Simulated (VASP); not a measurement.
# The defect Ni_Mg in MgH2 (P4_2/mnm), part 4 of 11

How easily does the defect Ni_Mg form in MgH2 (P4_2/mnm)? The host is relaxed first, then a supercell is run with and without the defect. The start is a computed cell from the Materials Project.

VASP 6.6.1, plane waves and PAW; the level of theory is named at each step.

So far. Step 2 (Relaxing the host crystal): The run ended after 3 ionic steps, 0.001 eV below its first step, once forces and stress met EDIFFG = -0.02.

## (4) The supercell without the defect

Level of this step: PBEsol; plane waves and PAW (Mg, H) (VASP).

System of this step: MgH2 (P4_2/mnm). The cell holds 72 atoms: 24 Mg and 48 H. Cell: a = 8.909 Å, b = 8.909 Å, c = 8.959 Å, α = 90.0°, β = 90.0°, γ = 90.0°. It derives from MgH2 (MgH2 (P4_2/mnm)).

The same cell, mesh and cutoff without the defect give the energy to subtract and, in a gapped host, the band edges to count from, so that most errors cancel.

Input file INCAR:

```
SYSTEM = MgH2
PREC = Normal
ENCUT = 300
EDIFF = 1E-05
NELM = 120
ISMEAR = 0
SIGMA = 0.05
LREAL = Auto
ALGO = Fast
GGA = PS
LORBIT = 11
LWAVE = .FALSE.
LCHARG = .FALSE.
```

Input file POSCAR:

```
MgH2
1.0
    8.9088100696      0.0000000000      0.0000000000
    0.0000000000      8.9088100696      0.0000000000
    0.0000000000      0.0000000000      8.9593013421
Mg H
24 48
Direct
    0.2500000000      0.2500000000      0.1666666667
    0.2500000000      0.2500000000      0.5000000000
    0.2500000000      0.2500000000      0.8333333333
    0.2500000000      0.7500000000      0.1666666667
    0.2500000000      0.7500000000      0.5000000000
    0.2500000000      0.7500000000      0.8333333333
    0.7500000000      0.2500000000      0.1666666667
    0.7500000000      0.2500000000      0.5000000000
    0.7500000000      0.2500000000      0.8333333333
    0.7500000000      0.7500000000      0.1666666667
    0.7500000000      0.7500000000      0.5000000000
    0.7500000000      0.7500000000      0.8333333333
    0.0000000000      0.0000000000      0.0000000000
    0.0000000000      0.0000000000      0.3333333333
    0.0000000000      0.0000000000      0.6666666667
    0.0000000000      0.5000000000      0.0000000000
    0.0000000000      0.5000000000      0.3333333333
    0.0000000000      0.5000000000      0.6666666667
    0.5000000000      0.0000000000      0.0000000000
    0.5000000000      0.0000000000      0.3333333333
    0.5000000000      0.0000000000      0.6666666667
    0.5000000000      0.5000000000      0.0000000000
    0.5000000000      0.5000000000      0.3333333333
    0.5000000000      0.5000000000      0.6666666667
    0.3478120274      0.3478120274      0.0000000000
    0.3478120274      0.3478120274      0.3333333333
    0.3478120274      0.3478120274      0.6666666667
    0.3478120274      0.8478120274      0.0000000000
    0.3478120274      0.8478120274      0.3333333333
    0.3478120274      0.8478120274      0.6666666667
    0.8478120274      0.3478120274      0.0000000000
    0.8478120274      0.3478120274      0.3333333333
    0.8478120274      0.3478120274      0.6666666667
    0.8478120274      0.8478120274      0.0000000000
    0.8478120274      0.8478120274      0.3333333333
    0.8478120274      0.8478120274      0.6666666667
    0.4021879726      0.0978120274      0.1666666667
    0.4021879726      0.0978120274      0.5000000000
    0.4021879726      0.0978120274      0.8333333333
    0.4021879726      0.5978120274      0.1666666667
    0.4021879726      0.5978120274      0.5000000000
    0.4021879726      0.5978120274      0.8333333333
    0.9021879727      0.0978120274      0.1666666667
    0.9021879727      0.0978120274      0.5000000000
    0.9021879727      0.0978120274      0.8333333333
    0.9021879727      0.5978120274      0.1666666667
    0.9021879727      0.5978120274      0.5000000000
    0.9021879727      0.5978120274      0.8333333333
    0.1521879726      0.1521879726      0.0000000000
    0.1521879726      0.1521879726      0.3333333333
    0.1521879726      0.1521879726      0.6666666667
    0.1521879726      0.6521879727      0.0000000000
    0.1521879726      0.6521879727      0.3333333333
    0.1521879726      0.6521879727      0.6666666667
    0.6521879727      0.1521879726      0.0000000000
    0.6521879727      0.1521879726      0.3333333333
    0.6521879727      0.1521879726      0.6666666667
    0.6521879727      0.6521879727      0.0000000000
    0.6521879727      0.6521879727      0.3333333333
    0.6521879727      0.6521879727      0.6666666667
    0.0978120274      0.4021879726      0.1666666667
    0.0978120274      0.4021879726      0.5000000000
    0.0978120274      0.4021879726      0.8333333333
    0.0978120274      0.9021879727      0.1666666667
    0.0978120274      0.9021879727      0.5000000000
    0.0978120274      0.9021879727      0.8333333333
    0.5978120274      0.4021879726      0.1666666667
    0.5978120274      0.4021879726      0.5000000000
    0.5978120274      0.4021879726      0.8333333333
    0.5978120274      0.9021879727      0.1666666667
    0.5978120274      0.9021879727      0.5000000000
    0.5978120274      0.9021879727      0.8333333333
```

Input file KPOINTS:

```
Automatic mesh
0
Gamma
2 2 2
0 0 0
```

PAW data sets: Mg and H (PBE family, release 64).

The run is started by

```
export OMP_NUM_THREADS=5
mpirun -np 1 vasp_std
```

Output:

```text
[banner, memory and clock lines left out]
running    1 mpi-ranks, on    1 nodes
 distrk:  each k-point on    1 cores,    1 groups
 distr:  one band on    1 cores,    1 groups
 Offloading initialized ...    1 GPUs detected
 POSCAR found type information on POSCAR MgH
 POSCAR found :  2 types and      72 ions
 [... a notice as in an earlier step ...]

 LDA part: xc-table for (Slater+PW92), standard interpolation
 POSCAR, INCAR and KPOINTS ok, starting setup
 FFT: planning ... GRIDC
 FFT: planning ... GRID_SOFT
 FFT: planning ... GRID
 WAVECAR not read
 entering main loop
       N       E                     dE             d eps       ncg     rms          rms(c)
DAV:   1     0.193690501059E+02    0.19369E+02   -0.23482E+04  1020   0.569E+02
DAV:   2    -0.210286847649E+03   -0.22966E+03   -0.21883E+03  1262   0.109E+02
DAV:   3    -0.225476722542E+03   -0.15190E+02   -0.15119E+02  1264   0.288E+01
DAV:   4    -0.225593661800E+03   -0.11694E+00   -0.11687E+00  1262   0.271E+00
DAV:   5    -0.225594749286E+03   -0.10875E-02   -0.10874E-02  1254   0.294E-01    0.210E+01
RMM:   6    -0.215770673881E+03    0.98241E+01   -0.56222E+00  1025   0.496E+00    0.112E+01
RMM:   7    -0.212210091018E+03    0.35606E+01   -0.98359E+00  1094   0.714E+00    0.171E+00
RMM:   8    -0.212320665065E+03   -0.11057E+00   -0.52479E-01  1082   0.196E+00    0.129E+00
RMM:   9    -0.212283182793E+03    0.37482E-01   -0.11943E-01  1209   0.805E-01    0.939E-02
RMM:  10    -0.212284557476E+03   -0.13747E-02   -0.12977E-02  1246   0.321E-01    0.101E-01
RMM:  11    -0.212284525258E+03    0.32218E-04   -0.13753E-03  1230   0.111E-01    0.519E-02
RMM:  12    -0.212284556564E+03   -0.31306E-04   -0.30651E-04  1251   0.455E-02    0.114E-02
RMM:  13    -0.212284559418E+03   -0.28536E-05   -0.44249E-05  1084   0.184E-02
   1 F= -.21228456E+03 E0= -.21228456E+03  d E =-.962382E-15
```

Run time: 73 s. Hardware: 1 × NVIDIA H100 80GB HBM3, 81559 MiB with 1 MPI rank of AMD EPYC 7R13 (Zen 3), card shared with another run, shared host; peak memory 1.8 GiB.

From OUTCAR (step 4):

```text
  LATTYP: Found a simple tetragonal cell.
 ALAT       =     8.9088100696
 C/A-ratio  =     1.0056675664

 Found      6 irreducible k-points:

   k-points           NKPTS =      6   k-points in BZ     NKDIM =      6   number of bands    NBANDS=     85

   dimension x,y,z NGX =    40 NGY =   40 NGZ =   40
   dimension x,y,z NGXF=    80 NGYF=   80 NGZF=   80

   ENCUT  =  300.0 eV  22.05 Ry    4.70 a.u.  12.58 12.58 12.65*2*pi/ulx,y,z

   NELECT =      96.0000    total number of electrons

 E-fermi :  -0.1415

 k-point     1 :       0.0000    0.0000    0.0000
  band No.  band energies     occupation
    ...
     44      -0.8271      2.00000
     45      -0.8271      2.00000
     46      -0.8271      2.00000
     47      -0.8271      2.00000
     48      -0.8271      2.00000
     49       3.9945      0.00000
     50       4.6233      0.00000
     51       4.6859      0.00000
     52       4.6859      0.00000
     53       4.6859      0.00000
    ...

 k-point     2 :       0.5000    0.0000    0.0000
  band No.  band energies     occupation
    ...
     44      -0.8496      2.00000
     45      -0.8496      2.00000
     46      -0.8496      2.00000
     47      -0.4168      2.00000
     48      -0.4168      2.00000
     49       4.1516      0.00000
     50       4.1516      0.00000
     51       4.2370      0.00000
     52       4.2370      0.00000
     53       4.2370      0.00000
    ...

  Total       -3.4724729     -3.4724729     -1.0676352     -0.0000000      0.0000000      0.0000000
  in kB       -7.8241272     -7.8241272     -2.4055807     -0.0000000      0.0000000      0.0000000
  external PRESSURE =      -6.0179451 kB  Pullay stress =       0.0000000 kB

  energy-cutoff  :      300.00
  volume of cell :      711.07
      direct lattice vectors                 reciprocal lattice vectors
     8.908810070  0.000000000  0.000000000     0.112248436  0.000000000  0.000000000
     0.000000000  8.908810070  0.000000000     0.000000000  0.112248436  0.000000000
     0.000000000  0.000000000  8.959301342     0.000000000  0.000000000  0.111615846

 POSITION                                       TOTAL-FORCE (eV/Angst)
 -----------------------------------------------------------------------------------
      2.22720      2.22720      1.49322         0.000000     -0.000000      0.000000
      2.22720      2.22720      4.47965         0.000000     -0.000000     -0.000000
      2.22720      2.22720      7.46608         0.000000     -0.000000      0.000000
      2.22720      6.68161      1.49322         0.000000     -0.000000     -0.000000
      2.22720      6.68161      4.47965         0.000000     -0.000000     -0.000000
      2.22720      6.68161      7.46608         0.000000     -0.000000      0.000000
      6.68161      2.22720      1.49322         0.000000     -0.000000      0.000000
      6.68161      2.22720      4.47965         0.000000     -0.000000     -0.000000
      6.68161      2.22720      7.46608         0.000000     -0.000000      0.000000
      6.68161      6.68161      1.49322         0.000000     -0.000000     -0.000000
      6.68161      6.68161      4.47965         0.000000     -0.000000     -0.000000
      6.68161      6.68161      7.46608         0.000000     -0.000000      0.000000
      0.00000      0.00000      0.00000         0.000000     -0.000000      0.000000
      0.00000      0.00000      2.98643         0.000000     -0.000000     -0.000000
      0.00000      0.00000      5.97287         0.000000     -0.000000      0.000000
      0.00000      4.45441      0.00000         0.000000     -0.000000     -0.000000
      0.00000      4.45441      2.98643         0.000000     -0.000000      0.000000
      0.00000      4.45441      5.97287         0.000000     -0.000000     -0.000000
      4.45441      0.00000      0.00000         0.000000     -0.000000      0.000000
      4.45441      0.00000      2.98643         0.000000     -0.000000     -0.000000
      4.45441      0.00000      5.97287         0.000000     -0.000000      0.000000
      4.45441      4.45441      0.00000         0.000000     -0.000000     -0.000000
      4.45441      4.45441      2.98643         0.000000     -0.000000     -0.000000
      4.45441      4.45441      5.97287         0.000000     -0.000000     -0.000000
      3.09859      3.09859      0.00000         0.002398      0.002398      0.000000
      3.09859      3.09859      2.98643         0.002398      0.002398      0.000000
      3.09859      3.09859      5.97287         0.002398      0.002398     -0.000000
      3.09859      7.55300      0.00000         0.002398      0.002398     -0.000000
      3.09859      7.55300      2.98643         0.002398      0.002398     -0.000000
      3.09859      7.55300      5.97287         0.002398      0.002398      0.000000
      7.55300      3.09859      0.00000         0.002398      0.002398      0.000000
      7.55300      3.09859      2.98643         0.002398      0.002398      0.000000
      7.55300      3.09859      5.97287         0.002398      0.002398      0.000000
      7.55300      7.55300      0.00000         0.002398      0.002398     -0.000000
      7.55300      7.55300      2.98643         0.002398      0.002398      0.000000
      7.55300      7.55300      5.97287         0.002398      0.002398      0.000000
      3.58302      0.87139      1.49322        -0.002398      0.002398     -0.000000
      3.58302      0.87139      4.47965        -0.002398      0.002398     -0.000000
[...]
-----------------------------------------------------------------------------------
    total drift:                               -0.000001     -0.000001      0.000000

  FREE ENERGIE OF THE ION-ELECTRON SYSTEM (eV)
  ---------------------------------------------------
  free  energy   TOTEN  =      -212.2845594180 eV

  energy  without entropy=     -212.2845594180  energy(sigma->0) =     -212.28455942

 total charge
# of ion       s       p       d       tot
------------------------------------------
    1        0.156   0.159   0.041   0.356
    2        0.156   0.159   0.041   0.356
    3        0.156   0.159   0.041   0.356
    4        0.156   0.159   0.041   0.356
    5        0.156   0.159   0.041   0.356
    6        0.156   0.159   0.041   0.356
    7        0.156   0.159   0.041   0.356
    8        0.156   0.159   0.041   0.356
    9        0.156   0.159   0.041   0.356
   10        0.156   0.159   0.041   0.356
   11        0.156   0.159   0.041   0.356
   12        0.156   0.159   0.041   0.356
   13        0.156   0.159   0.041   0.356
   14        0.156   0.159   0.041   0.356
   15        0.156   0.159   0.041   0.356
   16        0.156   0.159   0.041   0.356
   17        0.156   0.159   0.041   0.356
   18        0.156   0.159   0.041   0.356
   19        0.156   0.159   0.041   0.356
   20        0.156   0.159   0.041   0.356
   21        0.156   0.159   0.041   0.356
   22        0.156   0.159   0.041   0.356
   23        0.156   0.159   0.041   0.356
   24        0.156   0.159   0.041   0.356
   25        0.567   0.002   0.000   0.569
   26        0.567   0.002   0.000   0.569
   27        0.567   0.002   0.000   0.569
   28        0.567   0.002   0.000   0.569
   29        0.567   0.002   0.000   0.569
   30        0.567   0.002   0.000   0.569
   31        0.567   0.002   0.000   0.569
   32        0.567   0.002   0.000   0.569
   33        0.567   0.002   0.000   0.569
   34        0.567   0.002   0.000   0.569
   35        0.567   0.002   0.000   0.569
   36        0.567   0.002   0.000   0.569
   37        0.567   0.002   0.000   0.569
[...]
--------------------------------------------------
tot         30.950   3.918   0.991  35.859

[... 2 parts as in an earlier step ...]

[... 7 further parts left out ...]
```

This step gave:

* electronic cycles: 13
* electrons: 96
* free energy (TOTEN): -212.2846 eV
* Fermi energy: -0.1415 eV
* gap on the k-mesh: 3.750 eV

No direct gap is given, since this cell folds other wave vectors onto the zone centre.

The perfect cell has a gap of 3.75 eV on this mesh, with its valence-band top at -0.417 eV, and charged states follow.

(Part 4 of 11 ends here.)

[Lines on the potential files, build, host, timing and source positions are cut from VASP's logs without a mark.]

[Logs are printed without paths, hosts, clocks, repeated set-up lines and the standing remarks that a program may print on its own settings, such as how far it seeks lower states.]

[Hosts, paths, dates, database ids (printed as entryN), source tags and the programs' standing remarks are cut or masked in the printed files.]

[In band tables of VASP the shares of atoms and orbitals are scaled to a sum of 1 inside the atoms' spheres.]

[Runs that stopped without an error message from VASP are left out.]
